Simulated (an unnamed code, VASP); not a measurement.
# Cross-check of BaZrO3 between VASP and the unnamed code, part 2 of 3

Wanted: the spread between two codes on one cell, functional and k mesh. The cell is taken from a series of runs on this material, whose earlier steps may have relaxed, scaled, displaced or heated it; both programs get it as it stands.

VASP 6.6.1 and the unnamed code.

So far: Starting point; the unnamed code: zone-centre phonons, LDA.

**3. VASP: zone-centre phonons, LDA**

Level of this step: LDA; plane waves and PAW (O, Zr_sv, Ba_sv) (VASP).

The same cell, functional (in two slightly different forms) and mesh now go to VASP, with its own data sets.

Lines of VASP's logs that name or quote its potential files are left out.

Contents of INCAR:

```
SYSTEM = BaZrO3
PREC = Accurate
ENCUT = 600
EDIFF = 1E-08
NELM = 120
ISMEAR = 0
SIGMA = 0.01
LREAL = .FALSE.
ALGO = Normal
GGA = PW92
NBANDS = 26
LASPH = .TRUE.
LORBIT = 11
LWAVE = .FALSE.
LCHARG = .FALSE.
ISIF = 2
IBRION = 8
LEPSILON = .TRUE.
GGA_COMPAT = .FALSE.
EFERMI = MIDGAP
KPAR = 2
```

Contents of POSCAR:

```
BaZrO3
1.0
    4.0628517876      0.0000000000      0.0000000000
    0.0000000000      4.0628517876      0.0000000000
    0.0000000000      0.0000000000      4.0628517876
O Zr Ba
3 1 1
Direct
    0.0000000000      0.5000000000      0.5000000000
    0.5000000000      0.0000000000      0.5000000000
    0.5000000000      0.5000000000      0.0000000000
    0.5000000000      0.5000000000      0.5000000000
    0.0000000000      0.0000000000      0.0000000000
```

Contents of KPOINTS:

```
Automatic mesh
0
Gamma
8 8 8
0 0 0
```

PAW data sets: O, Zr_sv and Ba_sv (LDA family, release 64).

On the command line:

```
$ mpirun -np 2 vasp_std
```

What it wrote:

```text
[banner, memory and clock lines left out]
running    2 mpi-ranks, on    1 nodes
 distrk:  each k-point on    1 cores,    2 groups
 distr:  one band on    1 cores,    1 groups

 POSCAR found type information on POSCAR O ZrBa
 POSCAR found :  3 types and       5 ions
|                                                                             |
|               ----> ADVICE to this user running VASP <----                  |
|                                                                             |
|     You enforced a specific xc type in the INCAR file but a different       |
|     [... a line on the potential file left out ...]
|     I HOPE YOU KNOW WHAT YOU ARE DOING!                                     |
|                                                                             |

 LDA part: xc-table for (Slater(with rela. corr.)+PW92), standard interpolation
 POSCAR, INCAR and KPOINTS ok, starting setup
 FFT: planning ... GRIDC
 FFT: planning ... GRID_SOFT
 FFT: planning ... GRID
 WAVECAR not read
 entering main loop
       N       E                     dE             d eps       ncg     rms          rms(c)
DAV:   1     0.338581279299E+03    0.33858E+03   -0.24343E+04  1820   0.171E+03
DAV:   2    -0.305986187468E+02   -0.36918E+03   -0.35979E+03  2258   0.396E+02
DAV:   3    -0.522156738797E+02   -0.21617E+02   -0.21552E+02  2894   0.920E+01
DAV:   4    -0.527850318105E+02   -0.56936E+00   -0.56876E+00  2526   0.124E+01
DAV:   5    -0.527958566654E+02   -0.10825E-01   -0.10824E-01  2640   0.135E+00    0.355E+01
DAV:   6    -0.456947910566E+02    0.71011E+01   -0.38757E+01  2132   0.420E+01    0.164E+01
DAV:   7    -0.456101189537E+02    0.84672E-01   -0.28650E+00  2552   0.988E+00    0.978E+00
DAV:   8    -0.455605165753E+02    0.49602E-01   -0.25891E-01  2330   0.395E+00    0.660E-01
DAV:   9    -0.455552835722E+02    0.52330E-02   -0.53559E-02  2336   0.132E+00    0.441E-01
DAV:  10    -0.455552860884E+02   -0.25161E-05   -0.11574E-02  2538   0.928E-01    0.207E-01
DAV:  11    -0.455550226841E+02    0.26340E-03   -0.16560E-03  2348   0.356E-01    0.272E-02
DAV:  12    -0.455550203904E+02    0.22938E-05   -0.84702E-05  2484   0.648E-02    0.248E-02
DAV:  13    -0.455550201458E+02    0.24453E-06   -0.42017E-06  2426   0.148E-02    0.315E-03
DAV:  14    -0.455550200869E+02    0.58991E-07   -0.45884E-07  2418   0.556E-03    0.152E-03
DAV:  15    -0.455550200826E+02    0.42073E-08   -0.80352E-08  2216   0.185E-03
   1 F= -.45555020E+02 E0= -.45555020E+02  d E =0.000000E+00
 Linear response reoptimize wavefunctions to high precision
DAV:   1    -0.455550200809E+02    0.17126E-08   -0.89217E-09  2164   0.785E-04
DAV:   2    -0.455550200811E+02   -0.12187E-09   -0.10119E-09  1108   0.184E-04
DAV:   3    -0.455550200811E+02   -0.45475E-10   -0.22455E-10  1076   0.780E-05
 Linear response G [H, r] |phi>, progress :
  Direction:   1
       N       E                     dE             d eps       ncg     rms
RMM:   1    -0.138715298727E+03   -0.13872E+03    0.11550E+03  4020   0.159E+02
RMM:   2    -0.133749382699E+03    0.49659E+01   -0.40876E+01  3395   0.311E+01
RMM:   3    -0.135248959943E+03   -0.14996E+01   -0.80844E+00  3918   0.930E+00
RMM:   4    -0.135628281993E+03   -0.37932E+00   -0.13543E+00  4152   0.345E+00
RMM:   5    -0.135696603775E+03   -0.68322E-01   -0.25385E-01  4233   0.135E+00
RMM:   6    -0.135709735936E+03   -0.13132E-01   -0.13068E-01  4310   0.585E-01
RMM:   7    -0.135710220501E+03   -0.48456E-03    0.82569E-02  4222   0.296E-01
RMM:   8    -0.135712866956E+03   -0.26465E-02   -0.10820E-01  4212   0.170E-01
RMM:   9    -0.135713959561E+03   -0.10926E-02   -0.11675E-01  4182   0.108E-01
RMM:  10    -0.135714636190E+03   -0.67663E-03   -0.50735E-02  4116   0.740E-02
RMM:  11    -0.135714460113E+03    0.17608E-03   -0.49200E-02  4069   0.533E-02
RMM:  12    -0.135714734425E+03   -0.27431E-03   -0.30820E-02  4023   0.407E-02
RMM:  13    -0.135714643269E+03    0.91156E-04   -0.22492E-02  3960   0.320E-02
RMM:  14    -0.135714685370E+03   -0.42101E-04   -0.13547E-02  3938   0.268E-02
RMM:  15    -0.135714700419E+03   -0.15049E-04   -0.11162E-02  3901   0.230E-02
RMM:  16    -0.135714718027E+03   -0.17608E-04   -0.76248E-03  3832   0.206E-02
RMM:  17    -0.135714698973E+03    0.19054E-04   -0.39476E-03  3811   0.189E-02
RMM:  18    -0.135714710972E+03   -0.11999E-04   -0.27695E-03  3766   0.178E-02
RMM:  19    -0.135714722676E+03   -0.11704E-04   -0.13921E-03  3689   0.169E-02
RMM:  20    -0.135714733863E+03   -0.11187E-04   -0.17987E-03  3616   0.164E-02
RMM:  21    -0.135714728541E+03    0.53214E-05   -0.54597E-04  3590   0.160E-02
RMM:  22    -0.135714728310E+03    0.23087E-06   -0.81834E-04  3569   0.158E-02
 Linear response G [H, r] |phi>, progress :
  Direction:   2
       N       E                     dE             d eps       ncg     rms
[...]
RMM:  15    -0.765025945018E+00   -0.79252E-07   -0.56050E-06  8016   0.142E-03    0.398E-04
RMM:  16    -0.765025412032E+00    0.53299E-06   -0.46538E-06  7961   0.122E-03    0.455E-04
RMM:  17    -0.765026581508E+00   -0.11695E-05   -0.34142E-06  8052   0.113E-03    0.344E-04
RMM:  18    -0.765027808094E+00   -0.12266E-05   -0.27621E-06  7631   0.100E-03    0.271E-04
RMM:  19    -0.765028702790E+00   -0.89470E-06   -0.22332E-06  7529   0.935E-04    0.211E-04
[...]
force on displaced ion       1 direction 1 : -20.162  -0.000  -0.000
 Born effective charge ion    1 direction 1 :  -4.778   0.000   0.000
 Linear response progress:
  Degree of freedom:   2/  4
       N       E                     dE             d eps       ncg     rms          rms(c)
RMM:   1    -0.370810790841E+00   -0.37081E+00    0.18567E-01 12972   0.263E+00
RMM:   2    -0.361007179898E+00    0.98036E-02   -0.10866E-02 11247   0.403E-01    0.131E-01
RMM:   3    -0.362245874519E+00   -0.12387E-02   -0.19056E-03 11149   0.159E-01    0.660E-02
RMM:   4    -0.363782924318E+00   -0.15370E-02   -0.78302E-04 11246   0.119E-01    0.164E-02
RMM:   5    -0.363839592674E+00   -0.56668E-04   -0.12984E-04 13474   0.350E-02    0.486E-03
RMM:   6    -0.363863130756E+00   -0.23538E-04   -0.17503E-05 14402   0.119E-02    0.167E-03
RMM:   7    -0.363861811437E+00    0.13193E-05   -0.84647E-06 14411   0.534E-03    0.683E-04
RMM:   8    -0.363860851709E+00    0.95973E-06    0.36710E-06 15200   0.281E-03    0.343E-04
RMM:   9    -0.363861437410E+00   -0.58570E-06    0.22650E-06 14970   0.169E-03    0.150E-04
RMM:  10    -0.363862128706E+00   -0.69130E-06    0.51551E-06 15497   0.114E-03    0.521E-05
RMM:  11    -0.363862269210E+00   -0.14050E-06    0.14394E-06 15539   0.803E-04    0.375E-05
RMM:  12    -0.363862650045E+00   -0.38083E-06    0.22419E-06 15678   0.612E-04    0.217E-05
RMM:  13    -0.363862769778E+00   -0.11973E-06    0.10456E-06 15935   0.477E-04    0.144E-05
RMM:  14    -0.363862845065E+00   -0.75287E-07    0.10946E-06 15639   0.396E-04    0.630E-06
RMM:  15    -0.363862941032E+00   -0.95967E-07    0.38608E-07 15546   0.338E-04    0.691E-06
RMM:  16    -0.363862976604E+00   -0.35573E-07    0.53859E-07 15468   0.301E-04    0.248E-06
RMM:  17    -0.363863012106E+00   -0.35502E-07    0.10126E-07 15361   0.276E-04    0.413E-06
RMM:  18    -0.363863015436E+00   -0.33292E-08    0.25162E-07 14578   0.258E-04    0.145E-06
RMM:  19    -0.363863025685E+00   -0.10249E-07    0.12252E-08 14214   0.247E-04    0.365E-06
RMM:  20    -0.363863031922E+00   -0.62374E-08    0.15439E-07 13963   0.239E-04    0.124E-06
RMM:  21    -0.363863013856E+00    0.18066E-07   -0.22246E-08 13838   0.233E-04    0.489E-06
RMM:  22    -0.363862999242E+00    0.14614E-07    0.11028E-07 14121   0.229E-04    0.457E-06
RMM:  23    -0.363862992958E+00    0.62839E-08   -0.49776E-08 13367   0.227E-04    0.673E-06
 first order change of Fermi-energy   0.11914E-03
 force on displaced ion       1 direction 2 :   0.000  -2.008   0.000
 Born effective charge ion    1 direction 2 :   0.000  -2.059   0.000
 Linear response progress:
  Degree of freedom:   3/  4
       N       E                     dE             d eps       ncg     rms          rms(c)
RMM:   1    -0.745009783384E+00   -0.74501E+00    0.23780E+00  5404   0.980E+00
RMM:   2    -0.697925092857E+00    0.47085E-01   -0.17470E-01  6247   0.186E+00    0.250E-01
RMM:   3    -0.701351365812E+00   -0.34263E-02   -0.35716E-02  7343   0.551E-01    0.980E-02
RMM:   4    -0.703482021626E+00   -0.21307E-02   -0.78929E-03  8143   0.217E-01    0.418E-02
RMM:   5    -0.703626053537E+00   -0.14403E-03   -0.61274E-04  8587   0.750E-02    0.193E-02
RMM:   6    -0.703528638981E+00    0.97415E-04   -0.11142E-04  8755   0.337E-02    0.172E-03
RMM:   7    -0.703525332373E+00    0.33066E-05    0.79752E-08  8774   0.146E-02    0.126E-03
RMM:   8    -0.703527224008E+00   -0.18916E-05   -0.57406E-05  9271   0.756E-03    0.847E-04
RMM:   9    -0.703529784541E+00   -0.25605E-05   -0.32309E-05  9270   0.445E-03    0.434E-04
RMM:  10    -0.703533904787E+00   -0.41202E-05   -0.25661E-05  8914   0.311E-03    0.738E-05
RMM:  11    -0.703535574368E+00   -0.16696E-05   -0.20458E-05  9372   0.220E-03    0.705E-05
RMM:  12    -0.703536391242E+00   -0.81687E-06   -0.17281E-05  9493   0.169E-03    0.692E-05
RMM:  13    -0.703535905091E+00    0.48615E-06   -0.14248E-05  9390   0.138E-03    0.965E-05
RMM:  14    -0.703536604081E+00   -0.69899E-06   -0.11668E-05  9083   0.119E-03    0.106E-04
RMM:  15    -0.703537922080E+00   -0.13180E-05   -0.10070E-05  9096   0.104E-03    0.892E-05
RMM:  16    -0.703538650876E+00   -0.72880E-06   -0.79220E-06  9210   0.918E-04    0.829E-05
RMM:  17    -0.703539439391E+00   -0.78851E-06   -0.69781E-06  9155   0.827E-04    0.742E-05
RMM:  18    -0.703539547440E+00   -0.10805E-06   -0.59729E-06  9776   0.745E-04    0.842E-05
 first order change of Fermi-energy   0.18263E-03
 force on displaced ion       4 direction 1 : -13.809  -0.000  -0.000
 Born effective charge ion    4 direction 1 :   6.130   0.000   0.000
 Linear response progress:
  Degree of freedom:   4/  4
       N       E                     dE             d eps       ncg     rms          rms(c)
RMM:   1    -0.194101019124E+00   -0.19410E+00    0.12499E-01  8218   0.171E+00
RMM:   2    -0.198126383082E+00   -0.40254E-02   -0.26849E-02  6891   0.413E-01    0.882E-02
RMM:   3    -0.198668629758E+00   -0.54225E-03   -0.22066E-03  7565   0.143E-01    0.595E-02
RMM:   4    -0.198913700176E+00   -0.24507E-03   -0.32160E-04  7458   0.763E-02    0.126E-02
RMM:   5    -0.199002602698E+00   -0.88903E-04   -0.65325E-05  8520   0.257E-02    0.676E-03
RMM:   6    -0.199064493536E+00   -0.61891E-04   -0.10094E-05  8572   0.107E-02    0.149E-03
RMM:   7    -0.199069158723E+00   -0.46652E-05   -0.44186E-07  8462   0.494E-03    0.105E-03
RMM:   8    -0.199076038767E+00   -0.68800E-05   -0.17398E-06  8755   0.266E-03    0.173E-04
RMM:   9    -0.199076737137E+00   -0.69837E-06   -0.35838E-07  9133   0.146E-03    0.130E-04
RMM:  10    -0.199075838706E+00    0.89843E-06   -0.28787E-07  8787   0.103E-03    0.513E-05
RMM:  11    -0.199076149333E+00   -0.31063E-06   -0.53691E-08  9228   0.737E-04    0.367E-05
RMM:  12    -0.199076341736E+00   -0.19240E-06   -0.12340E-07  9218   0.581E-04    0.153E-05
RMM:  13    -0.199076432224E+00   -0.90488E-07   -0.19549E-09  9380   0.486E-04    0.725E-06
RMM:  14    -0.199076345544E+00    0.86680E-07   -0.84327E-08  9227   0.423E-04    0.120E-05
RMM:  15    -0.199076367568E+00   -0.22024E-07   -0.35678E-08  9253   0.385E-04    0.609E-06
RMM:  16    -0.199076354287E+00    0.13280E-07    0.23142E-08  9098   0.359E-04    0.132E-05
RMM:  17    -0.199076357597E+00   -0.33101E-08   -0.82442E-08  9106   0.342E-04    0.995E-06
 first order change of Fermi-energy  -0.23451E-03
 force on displaced ion       5 direction 1 :  -5.517   0.000   0.000
 Born effective charge ion    5 direction 1 :   2.766   0.000   0.000
 Born effective charges drift removed
 Linear response finished
```

(Continued in part 3 of 3.)

[Lines on the potential files, build, host, timing and source positions are cut from VASP's logs without a mark.]

[Logs are printed without paths, hosts, clocks, repeated set-up lines and the standing remarks that a program may print on its own settings, such as how far it seeks lower states.]

[Hosts, paths, dates, database ids (printed as entryN), source tags and the programs' standing remarks are cut or masked in the printed files.]

[VASP runs that did not converge can be left out without a line of their own.]
